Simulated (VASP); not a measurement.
# B2W (P6/mmm) in VASP: notebook, part 2 of 2

VASP 6.6.1.

**4. Single point, r2SCAN (9.01 Å³/atom)**

This run uses another cell than the first one, of 9.01 Å³/atom.

POSCAR

```
B2W
1.0
    3.0275116576      0.0000000000      0.0000000000
   -1.5137558288      2.6219020057      0.0000000000
    0.0000000000      0.0000000000      3.4038465482
B W
2 1
Direct
    0.3333333333      0.6666666667      0.5000000000
    0.6666666667      0.3333333333      0.5000000000
    0.0000000000      0.0000000000      0.0000000000
```

INCAR.step1

```
SYSTEM = B2W
ALGO     = Normal         ! electronic algorithm
EDIFF    = 1E-4           ! SCF threshold, eV
ENCUT    = 520            ! plane-wave cutoff, eV
GGA      = PE             ! functional
ISMEAR   = 0              ! smearing method
LASPH    = .True.         ! aspherical terms in the spheres
LCHARG   = .False.        ! write CHGCAR
LREAL    = .False.        ! projectors in reciprocal space
LWAVE    = .True.         ! write WAVECAR
NBANDS   = 17             ! bands
NELM     = 80             ! most SCF steps
PREC     = Accurate       ! precision mode
SIGMA    = 0.1            ! smearing width, eV
```

INCAR.step2

```
SYSTEM = B2W
ALGO     = Normal         ! electronic algorithm
EDIFF    = 1E-6           ! SCF threshold, eV
ENCUT    = 520            ! plane-wave cutoff, eV
ISIF     = 2              ! what is computed and relaxed
ISMEAR   = 0              ! smearing method
ISTART   = 1            
LASPH    = .True.         ! aspherical terms in the spheres
LCHARG   = .False.        ! write CHGCAR
LMIXTAU  = .True.       
LREAL    = .False.        ! projectors in reciprocal space
LWAVE    = .False.        ! write WAVECAR
METAGGA  = R2SCAN         ! meta-GGA
NBANDS   = 17             ! bands
NELM     = 80             ! most SCF steps
PREC     = Accurate       ! precision mode
SIGMA    = 0.1            ! smearing width, eV
```

KPOINTS

```
k-points
0
Gamma
  18 18 12
  0 0 0
```

Potentials or basis: VASP PAW PBE potentials, release 64 (B, W_sv).

The run is started by

```
> cat potpaw_PBE.64/B/POTCAR potpaw_PBE.64/W_sv/POTCAR > POTCAR
> cp INCAR.step1 INCAR
> mpirun -np 1 vasp_std > vasp.out
> cp INCAR.step2 INCAR
> mpirun -np 1 vasp_std > vasp.out
```

OUTCAR:

```text
SYSTEM = B2W
   EDIFF = 1E-6
   ENCUT = 520
   ISIF = 2
   ISMEAR = 0
   ISTART = 1
   LASPH = .True.
   LREAL = .False.
   METAGGA = R2SCAN
   NELM = 80
   PREC = Accurate

 ion  position               nearest neighbor table
   1  0.333  0.667  0.500-   2 1.75   2 1.75   2 1.75   3 2.44   3 2.44   3 2.44   3 2.44   3 2.44
                             3 2.44
   2  0.667  0.333  0.500-   1 1.75   1 1.75   1 1.75   3 2.44   3 2.44   3 2.44   3 2.44   3 2.44
                             3 2.44
   3  0.000  0.000  0.000-   1 2.44   2 2.44   1 2.44   2 2.44   1 2.44   1 2.44   2 2.44   2 2.44
[... 675 lines left out ...]

 [... further k-points ...]
[... 5 lines left out ...]
  --------------------------------------------------------------------------------------
  -------------------------------------------------------------------------------------
  Total       -1.3779862     -1.3779862     -1.4076673     -0.0000000      0.0000000      0.0000000
  in kB      -81.7115036    -81.7115036    -83.4715257     -0.0000000      0.0000000      0.0000000
  external PRESSURE =     -82.2981776 kB  Pullay stress =       0.0000000 kB

 VOLUME and BASIS-vectors are now :
 -----------------------------------------------------------------------------
  energy-cutoff  :      520.00
  volume of cell :       27.02
      direct lattice vectors                 reciprocal lattice vectors
     3.027511658  0.000000000  0.000000000     0.330304261  0.190701254  0.000000000
    -1.513755829  2.621902006  0.000000000     0.000000000  0.381402508  0.000000000
     0.000000000  0.000000000  3.403846548     0.000000000  0.000000000  0.293785277

 POSITION                                       TOTAL-FORCE (eV/Angst)
 -----------------------------------------------------------------------------------
     -0.00000      1.74793      1.70192        -0.000000      0.000000      0.000000
      1.51376      0.87397      1.70192         0.000000     -0.000000      0.000000
      0.00000      0.00000      0.00000        -0.000000      0.000000      0.000000
 -----------------------------------------------------------------------------------
    total drift:                               -0.000000      0.000000     -0.000000

  FREE ENERGIE OF THE ION-ELECTRON SYSTEM (eV)
  ---------------------------------------------------
  free  energy   TOTEN  =       -66.1297322068 eV

  energy  without entropy=      -66.1221385271  energy(sigma->0) =      -66.12593537
```

OUTCAR.step1:

```text
SYSTEM = B2W
   EDIFF = 1E-4
   ENCUT = 520
   GGA = PE
   ISMEAR = 0
   LASPH = .True.
   LREAL = .False.
   NELM = 80
[... 707 lines left out ...]
     -0.00000      1.74793      1.70192         0.000000     -0.000000      0.000000
      1.51376      0.87397      1.70192        -0.000000      0.000000      0.000000
      0.00000      0.00000      0.00000         0.000000      0.000000      0.000000
 -----------------------------------------------------------------------------------
    total drift:                               -0.000000      0.000000     -0.000000

  FREE ENERGIE OF THE ION-ELECTRON SYSTEM (eV)
  ---------------------------------------------------
  free  energy   TOTEN  =       -26.5908367956 eV

  energy  without entropy=      -26.5830392734  energy(sigma->0) =      -26.58693803
```

OSZICAR.step1:

```text
N       E                     dE             d eps       ncg     rms          rms(c)
DAV:   1     0.119375329549E+03    0.11938E+03   -0.10262E+04  8814   0.127E+03
DAV:   2    -0.263455583619E+02   -0.14572E+03   -0.14194E+03 10295   0.341E+02
DAV:   3    -0.302771134453E+02   -0.39316E+01   -0.38827E+01 10743   0.517E+01
DAV:   4    -0.303021452081E+02   -0.25032E-01   -0.24993E-01 10668   0.423E+00
DAV:   5    -0.303023021759E+02   -0.15697E-03   -0.15695E-03 10597   0.347E-01    0.276E+01
DAV:   6    -0.266411203700E+02    0.36612E+01   -0.16136E+01  9988   0.267E+01    0.679E+00
DAV:   7    -0.266060483123E+02    0.35072E-01   -0.47501E-01  9526   0.530E+00    0.491E+00
DAV:   8    -0.265911267446E+02    0.14922E-01   -0.20046E-02 10839   0.103E+00    0.140E-01
DAV:   9    -0.265908551090E+02    0.27164E-03   -0.84856E-04  9894   0.214E-01    0.515E-02
DAV:  10    -0.265908367956E+02    0.18313E-04   -0.10667E-04  5254   0.721E-02
   1 F= -.26590837E+02 E0= -.26586938E+02  d E =-.779752E-02
```

Run time: 3.5 min. Hardware: 1 thread of Intel Xeon 6975P-C, shared host; peak memory 0.24 GiB.

What came out:

```
Free energy            : -66.1297 eV
Pressure               : -8.2 GPa
Band gap on the k mesh : zero (bands 10 and 11 overlap by 3.36 eV)
```

Stress tensor (GPa, compression positive):
```
-8.17  0.00  0.00
 0.00 -8.17  0.00
 0.00  0.00 -8.35
```

Caveat: the cell stands under tension; the PAW data sets were made with another functional, which shifts forces and pressure a little; spin-orbit coupling is left out, which moves the levels of the heavy elements.

**5. Single point, r2SCAN (9.27 Å³/atom)**

This run uses another cell than the first one, of 9.27 Å³/atom.

POSCAR

```
B2W
1.0
    3.0466781707      0.0000000000      0.0000000000
   -1.5233390854      2.6385006930      0.0000000000
    0.0000000000      0.0000000000      3.4590520733
B W
2 1
Direct
    0.3333333333      0.6666666667      0.5000000000
    0.6666666667      0.3333333333      0.5000000000
    0.0000000000      0.0000000000      0.0000000000
```

INCAR.step1

```
PREC = Accurate ; ENCUT = 520
ISMEAR = 0 ; SIGMA = 0.1
LREAL = False ; LASPH = True
NELM = 80 ; NBANDS = 17
GGA = PE ; ALGO = Normal
EDIFF = 1E-4 ; LWAVE = True
LCHARG = False
```

INCAR.step2

```
PREC = Accurate ; ENCUT = 520
EDIFF = 1E-6 ; ISMEAR = 0
SIGMA = 0.1 ; LREAL = False
LASPH = True ; NELM = 80
ALGO = Normal ; ISIF = 2
LWAVE = False ; LCHARG = True
METAGGA = R2SCAN ; LMIXTAU = True
LELF = True ; LVHAR = True
NBANDS = 17 ; ISTART = 1
```

KPOINTS

```
Automatic mesh
0
Gamma
  18 18 12
```

The run is started by

```
> cat potpaw_PBE.64/B/POTCAR potpaw_PBE.64/W_sv/POTCAR > POTCAR
> cp INCAR.step1 INCAR
> mpirun -np 1 vasp_std > vasp.out
> cp INCAR.step2 INCAR
> mpirun -np 1 vasp_std > vasp.out
```

Run time: 3.6 min. Hardware: 1 thread of Intel Xeon 6975P-C, shared host; peak memory 0.25 GiB.

Results (log left out):

```
Free energy            : -66.0700 eV
Pressure               : -16.1 GPa
Band gap on the k mesh : zero (bands 10 and 11 overlap by 3.14 eV)
```

Stress tensor (GPa, compression positive):
```
-16.03   0.00   0.00
  0.00 -16.03   0.00
  0.00   0.00 -16.23
```

Levels at points of the mesh, in eV from the Fermi level:
```tsv
k point	band 6	band 7	band 8	band 9	band 10	band 11	band 12	band 13	band 14	band 15
(0.00, 0.00, 0.00)	-5.62	-4.67	-4.60	-4.60	0.58	0.58	2.29	2.29	4.54	4.54
(0.50, 0.00, 0.00)	-11.16	-6.43	-5.29	-4.73	-0.49	1.23	2.30	2.82	4.97	6.18
(0.00, 0.00, 0.50)	-10.85	-2.01	-2.01	-1.96	-1.96	-1.94	-1.94	-1.09	5.20	8.22
(0.50, 0.00, 0.50)	-9.51	-7.05	-6.67	-4.69	0.60	2.54	3.65	3.98	4.39	5.22
```

Caveat: the cell stands under tension; the PAW data sets were made with another functional, which shifts forces and pressure a little; spin-orbit coupling is left out, which moves the levels of the heavy elements.

**6. Overview**

```csv
cell,gap on the mesh (eV),pressure (GPa)
"a = 3.006, b = 3.006, c = 3.351 Å, angles 90.0, 90.0, 120.0°, 3 atoms",none,1.0
"a = 3.028, b = 3.028, c = 3.404 Å, angles 90.0, 90.0, 120.0°, 3 atoms",none,-8.2
"a = 3.047, b = 3.047, c = 3.459 Å, angles 90.0, 90.0, 120.0°, 3 atoms",none,-16.1
```

Alike in all rows: task single point; level r2SCAN; potentials or basis VASP PAW PBE potentials, release 64 (B, W_sv); no spin polarisation; k mesh 18 × 18 × 12; cutoff (eV) 520; smearing gaussian 0.1 eV.

Caveats: the PAW data sets were made with another functional, which shifts forces and pressure a little; spin-orbit coupling is left out, which moves the levels of the heavy elements; the cell stands under tension (at least some runs).

Absolute energies hang on the potentials; compare differences alone.
